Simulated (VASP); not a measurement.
# V3Co (Pm-3n) in VASP: single point with r2SCAN

Aim: the single point of V3Co with r2SCAN.

Program: VASP 6.6.1. These are calculated values, not measurements. Logs are shortened: lines on timing, memory, paths and dates and some standing lists are left out, and cuts for length are marked.

**1. The cell of the first run**

The structure is cubic, space group Pm-3n (No. 223). Conventional cell: a = 4.616 Å, b = 4.616 Å, c = 4.616 Å, α = 90.00°, β = 90.00°, γ = 90.00°. Within 3.1 Å of V (site symmetry -4m2) lie 10 V at 2.31 to 2.83 Å and 4 Co at 2.58 Å. Within 3.4 Å of Co (site symmetry m-3) lie 12 V at 2.58 Å.

**2. Single point, r2SCAN**

File POSCAR:

```
V3Co
1.0
    4.6158788616      0.0000000000      0.0000000000
    0.0000000000      4.6158788616      0.0000000000
    0.0000000000      0.0000000000      4.6158788616
V Co
6 2
Direct
    0.5000000000      0.2500000000      0.0000000000
    0.5000000000      0.7500000000      0.0000000000
    0.2500000000      0.0000000000      0.5000000000
    0.7500000000      0.0000000000      0.5000000000
    0.0000000000      0.5000000000      0.2500000000
    0.0000000000      0.5000000000      0.7500000000
    0.5000000000      0.5000000000      0.5000000000
    0.0000000000      0.0000000000      0.0000000000
```

File INCAR.step1:

```
PREC = Accurate
ENCUT = 520
ISMEAR = 0
SIGMA = 0.1
LREAL = F
LASPH = T
NELM = 100
NBANDS = 58
GGA = PE
ALGO = Normal
EDIFF = 1E-4
LWAVE = T
LCHARG = F
```

File INCAR.step2:

```
PREC = Accurate
ENCUT = 520
EDIFF = 1E-6
ISMEAR = 0
SIGMA = 0.1
LREAL = F
LASPH = T
NELM = 100
ALGO = Normal
ISIF = 2
LWAVE = F
LCHARG = T
METAGGA = R2SCAN
LMIXTAU = T
LELF = T
LVHAR = T
NBANDS = 58
ISTART = 1
```

File KPOINTS:

```
Automatic mesh
0
Gamma
  8 8 8
```

Potentials or basis: VASP PAW PBE potentials, release 64 (V_sv, Co).

Command:

```
$ cat potpaw_PBE.64/V_sv/POTCAR potpaw_PBE.64/Co/POTCAR > POTCAR
$ cp INCAR.step1 INCAR
$ mpirun -np 1 vasp_std > vasp.out
$ cp INCAR.step2 INCAR
$ mpirun -np 1 vasp_std > vasp.out
```

OUTCAR:

```text
PREC = Accurate
   ENCUT = 520
   EDIFF = 1E-6
   ISMEAR = 0
   LREAL = F
   LASPH = T
   NELM = 100
   ISIF = 2
   METAGGA = R2SCAN
   ISTART = 1

 ion  position               nearest neighbor table
   1  0.500  0.250  0.000-   2 2.31   2 2.31   8 2.58   7 2.58   7 2.58   8 2.58   4 2.83   3 2.83
                             4 2.83   5 2.83   6 2.83   5 2.83   6 2.83   3 2.83
   2  0.500  0.750  0.000-   1 2.31   1 2.31   8 2.58   7 2.58   7 2.58   8 2.58   4 2.83   3 2.83
                             4 2.83   5 2.83   6 2.83   5 2.83   6 2.83   3 2.83
   3  0.250  0.000  0.500-   4 2.31   4 2.31   8 2.58   8 2.58   7 2.58   7 2.58   1 2.83   1 2.83
                             2 2.83   5 2.83   5 2.83   6 2.83   6 2.83   2 2.83
   4  0.750  0.000  0.500-   3 2.31   3 2.31   8 2.58   8 2.58   7 2.58   7 2.58   1 2.83   1 2.83
                             2 2.83   5 2.83   5 2.83   6 2.83   6 2.83   2 2.83
   5  0.000  0.500  0.250-   6 2.31   6 2.31   8 2.58   7 2.58   8 2.58   7 2.58   3 2.83   4 2.83
                             3 2.83   4 2.83   1 2.83   1 2.83   2 2.83   2 2.83
   6  0.000  0.500  0.750-   5 2.31   5 2.31   8 2.58   7 2.58   8 2.58   7 2.58   3 2.83   4 2.83
                             3 2.83   4 2.83   1 2.83   1 2.83   2 2.83   2 2.83
   7  0.500  0.500  0.500-   1 2.58   2 2.58   3 2.58   4 2.58   5 2.58   6 2.58   1 2.58   2 2.58
                             3 2.58   4 2.58   5 2.58   6 2.58
   8  0.000  0.000  0.000-   1 2.58   2 2.58   3 2.58   4 2.58   5 2.58   6 2.58   3 2.58   4 2.58
                             5 2.58   6 2.58   1 2.58   2 2.58

  LATTYP: Found a simple cubic cell.
 ALAT       =     4.6158788616

  Lattice vectors:

 A1 = (   4.6158788616,   0.0000000000,   0.0000000000)
 A2 = (   0.0000000000,   4.6158788616,   0.0000000000)
 A3 = (   0.0000000000,   0.0000000000,   4.6158788616)

Analysis of symmetry for initial positions (statically):
=====================================================================
 Subroutine PRICEL returns:
 Original cell was already a primitive cell.

 Routine SETGRP: Setting up the symmetry group for a
 simple cubic supercell.

 Subroutine GETGRP returns: Found 48 space group operations
 (whereof 24 operations were pure point group operations)
 out of a pool of 48 trial point group operations.

The static configuration has the point symmetry T_h .
 The point group associated with its full space group is O_h .

Analysis of symmetry for dynamics (positions and initial velocities):
=====================================================================
 Subroutine PRICEL returns:
 Original cell was already a primitive cell.

 Routine SETGRP: Setting up the symmetry group for a
 simple cubic supercell.

 Subroutine GETGRP returns: Found 48 space group operations
 (whereof 24 operations were pure point group operations)
 out of a pool of 48 trial point group operations.

The dynamic configuration has the point symmetry T_h .
 The point group associated with its full space group is O_h .

 Subroutine INISYM returns: Found 48 space group operations
 (whereof 24 operations are pure point group operations),
 and found     1 'primitive' translations

----------------------------------------------------------------------------------------

                                     Primitive cell

  volume of cell :      98.3475

  direct lattice vectors                    reciprocal lattice vectors
     4.615878862  0.000000000  0.000000000     0.216643467  0.000000000  0.000000000
     0.000000000  4.615878862  0.000000000     0.000000000  0.216643467  0.000000000
     0.000000000  0.000000000  4.615878862     0.000000000  0.000000000  0.216643467

  length of vectors
     4.615878862  4.615878862  4.615878862     0.216643467  0.216643467  0.216643467

  position of ions in fractional coordinates (direct lattice)
     0.500000000  0.250000000  0.000000000
     0.500000000  0.750000000  0.000000000
     0.250000000  0.000000000  0.500000000
     0.750000000  0.000000000  0.500000000
     0.000000000  0.500000000  0.250000000
     0.000000000  0.500000000  0.750000000
     0.500000000  0.500000000  0.500000000
     0.000000000  0.000000000  0.000000000

  ion indices of the primitive-cell ions
   primitive index   ion index
                 1           1
                 2           2
                 3           3
                 4           4
                 5           5
                 6           6
                 7           7
                 8           8

----------------------------------------------------------------------------------------

 KPOINTS: Automatic mesh

Automatic generation of k-mesh.
 Grid dimensions read from file:
 generate k-points for:    8    8    8

 Generating k-lattice:

  Cartesian coordinates                     Fractional coordinates (reciprocal lattice)
     0.027080433  0.000000000  0.000000000     0.125000000  0.000000000  0.000000000
     0.000000000  0.027080433  0.000000000     0.000000000  0.125000000  0.000000000
     0.000000000  0.000000000  0.027080433     0.000000000  0.000000000  0.125000000

  Length of vectors
     0.027080433  0.027080433  0.027080433

  Shift w.r.t. Gamma in fractional coordinates (k-lattice)
     0.000000000  0.000000000  0.000000000

 Subroutine IBZKPT returns following result:
 ===========================================

 Found     35 irreducible k-points:

 Following reciprocal coordinates:
            Coordinates               Weight
  0.000000  0.000000  0.000000      1.000000
  0.125000  0.000000  0.000000      6.000000
  0.250000  0.000000  0.000000      6.000000
  0.375000  0.000000  0.000000      6.000000
  0.500000  0.000000  0.000000      3.000000
  0.125000  0.125000  0.000000     12.000000
[... 16 lines left out ...]
  0.375000  0.375000  0.125000     24.000000
  0.500000  0.375000  0.125000     24.000000
 [... further k-points ...]
   k-points           NKPTS =     35   k-points in BZ     NKDIM =     35   number of bands    NBANDS=     58
   number of dos      NEDOS =    301   number of ions     NIONS =      8
   total plane-waves  NPLWV =  46656
   dimension x,y,z NGX =    36 NGY =   36 NGZ =   36
   dimension x,y,z NGXF=    72 NGYF=   72 NGZF=   72
   ions per type =               6   2
   NGX,Y,Z   is equivalent  to a cutoff of  12.97, 12.97, 12.97 a.u.
   NGXF,Y,Z  is equivalent  to a cutoff of  25.93, 25.93, 25.93 a.u.
 SYSTEM =  unknown system
   PREC   = accura    normal or accurate (medium, high low for compatibility)
   ISTART =      1    job   : 0-new  1-cont  2-samecut
   ICHARG =      0    charge: 1-file 2-atom 10-const
   ISPIN  =      1    spin polarized calculation?
   LNONCOLLINEAR =      F non collinear calculations
   LSORBIT =      F    spin-orbit coupling
   LASPH  =      T    aspherical Exc in radial PAW
   ENCUT  =  520.0 eV  38.22 Ry    6.18 a.u.   8.58  8.58  8.58*2*pi/ulx,y,z
   NELM   =    100;   NELMIN=  2; NELMDL=  0     # of ELM steps
   EDIFF  = 0.1E-05   stopping-criterion for ELM
   LREAL  =      F    real-space projection
   EDIFFG = 0.1E-04   stopping-criterion for IOM
   NSW    =      0    number of steps for IOM
   IBRION =     -1    ionic relax: 0-MD 1-quasi-New 2-CG
   NFREE  =      0    steps in history (QN), initial steepest desc. (CG)
   ISIF   =      2    stress and relaxation
   ISYM   =      2    0-nonsym 1-usesym 2-fastsym
   POTIM  = 0.5000    time-step for ionic-motion
   TEBEG  =    0.0;   TEEND  =   0.0 temperature during run
   PSTRESS=    0.0 pullay stress
   NELECT =      96.0000    total number of electrons
   NUPDOWN=      -1.0000    fix difference up-down
   EMIN   =  10.00;   EMAX   =-10.00  energy-range for DOS
   EFERMI =   0.00;   METHOD = LEGACY
   ISMEAR =     0;   SIGMA  =   0.10  broadening in eV -4-tet -1-fermi 0-gaus
   EFERMI_NEDOS =   21; number of points for ismear=-14 and -15
   IALGO  =     38    algorithm
   IMIX   =      4    mixing-type and parameters
     AMIX     =   0.40;   BMIX     =  1.00
     AMIX_MAG =   1.60;   BMIX_MAG =  1.00
  volume/ion in A,a.u.               =      12.29        82.96
  Fermi-wavevector in a.u.,A,eV,Ry     =   1.623968  3.068855 35.882271  2.637273
  Thomas-Fermi vector in A             =   2.717332
   LORBIT       =      0    0 simple, 1 ext, 2 COOP (PROOUT), +10 PAW based schemes
   METAGGA = R2SCAN    functional components
   LHFCALC =     F    Hartree Fock is set to
   AEXX    =    0.0000 exact exchange contribution
   IVDW    =     0    specifies the selected vdW correction
   LEPSILON=     F    determine dielectric tensor
   LRPA    =     F    only Hartree local field effects (RPA)
 non-spin polarized calculation
 Gauss-broadening in eV      SIGMA  =   0.10
  energy-cutoff  :      520.00
  volume of cell :       98.35
 maximum number of plane-waves:      2680
 NGX is ok and might be reduce to    36
   NGX = 17   NGY = 17   NGZ = 17

 number of electron      95.9999997 magnetization

 Free energy of the ion-electron system (eV)
  ---------------------------------------------------
  ext. energy  EPLUGINS =         0.00000000
  ---------------------------------------------------
  free energy    TOTEN  =      -112.50443588 eV

  energy without entropy =     -112.48524212  energy(sigma->0) =     -112.49483900

 E-fermi :  10.5234     XC(G=0): -14.4571

 val. band max:       10.5053216798   @ k =   0.3750   0.3750   0.1250
 cond. band min:      10.5595707282   @ k =   0.3750   0.1250   0.1250
 fundamental gap:      0.0542490485
 Fermi energy:        10.5234041291

 k-point     1 :       0.0000    0.0000    0.0000
  band No.  band energies     occupation
      1     -56.2562      2.00000
      2     -56.1565      2.00000
      3     -56.1565      2.00000
      4     -55.8920      2.00000
      5     -55.8920      2.00000
      6     -55.8920      2.00000
[... 50 lines left out ...]
     57      12.4519      0.00000
     58      13.1800      0.00000

 k-point     2 :       0.1250    0.0000    0.0000
  band No.  band energies     occupation
      1     -56.2502      2.00000
      2     -56.1593      2.00000
      3     -56.1489      2.00000
      4     -55.9033      2.00000
      5     -55.8920      2.00000
      6     -55.8920      2.00000
[... 50 lines left out ...]
     57      12.5347      0.00000
     58      13.1013      0.00000

 k-point     3 :       0.2500    0.0000    0.0000
  band No.  band energies     occupation
      1     -56.2348      2.00000
      2     -56.1676      2.00000
      3     -56.1256      2.00000
      4     -55.9353      2.00000
      5     -55.8921      2.00000
      6     -55.8921      2.00000
[... 1216 lines left out ...]
      3     -56.0803      2.00000
      4     -55.9931      2.00000
      5     -55.9742      2.00000
      6     -55.9037      2.00000
[... 50 lines left out ...]
     57      12.3911      0.00000
     58      12.5072      0.00000

 k-point    24 :       0.5000    0.3750    0.1250
  band No.  band energies     occupation
      1     -56.1796      2.00000
      2     -56.1098      2.00000
      3     -56.0420      2.00000
      4     -56.0379      2.00000
      5     -55.9805      2.00000
      6     -55.9037      2.00000
[... 50 lines left out ...]
     57      12.1843      0.00000
     58      12.3145      0.00000

 [... further k-points ...]
[... 5 lines left out ...]
  --------------------------------------------------------------------------------------
  -------------------------------------------------------------------------------------
  Total        0.4494523      0.4494523      0.4494523      0.0000000      0.0000000     -0.0000000
  in kB        7.3220215      7.3220215      7.3220215      0.0000000      0.0000000     -0.0000000
  external PRESSURE =       7.3220215 kB  Pullay stress =       0.0000000 kB

 VOLUME and BASIS-vectors are now :
 -----------------------------------------------------------------------------
  energy-cutoff  :      520.00
  volume of cell :       98.35
      direct lattice vectors                 reciprocal lattice vectors
     4.615878862  0.000000000  0.000000000     0.216643467  0.000000000  0.000000000
     0.000000000  4.615878862  0.000000000     0.000000000  0.216643467  0.000000000
     0.000000000  0.000000000  4.615878862     0.000000000  0.000000000  0.216643467

 POSITION                                       TOTAL-FORCE (eV/Angst)
 -----------------------------------------------------------------------------------
      2.30794      1.15397      0.00000        -0.000000      0.000000     -0.000000
      2.30794      3.46191      0.00000         0.000000      0.000000      0.000000
      1.15397      0.00000      2.30794         0.000000     -0.000000      0.000000
      3.46191      0.00000      2.30794        -0.000000      0.000000      0.000000
      0.00000      2.30794      1.15397        -0.000000     -0.000000      0.000000
      0.00000      2.30794      3.46191         0.000000     -0.000000     -0.000000
      2.30794      2.30794      2.30794         0.000000      0.000000     -0.000000
      0.00000      0.00000      0.00000         0.000000      0.000000     -0.000000
 -----------------------------------------------------------------------------------
    total drift:                                0.000000      0.000000     -0.000000

  FREE ENERGIE OF THE ION-ELECTRON SYSTEM (eV)
  ---------------------------------------------------
  free  energy   TOTEN  =      -112.5044358771 eV

  energy  without entropy=     -112.4852421152  energy(sigma->0) =     -112.49483900
```

It took 12 min on 1 thread of AMD EPYC 7R13 (Zen 3), shared host; peak memory 0.28 GiB.

Results:

- Free energy: -112.5044 eV
- Pressure: 0.7 GPa
- Band gap on the k mesh: zero (bands 48 and 49 overlap by 1.42 eV)

Caveat: the PAW data sets were made with another functional, which shifts forces and pressure a little; the run has no spin polarisation.
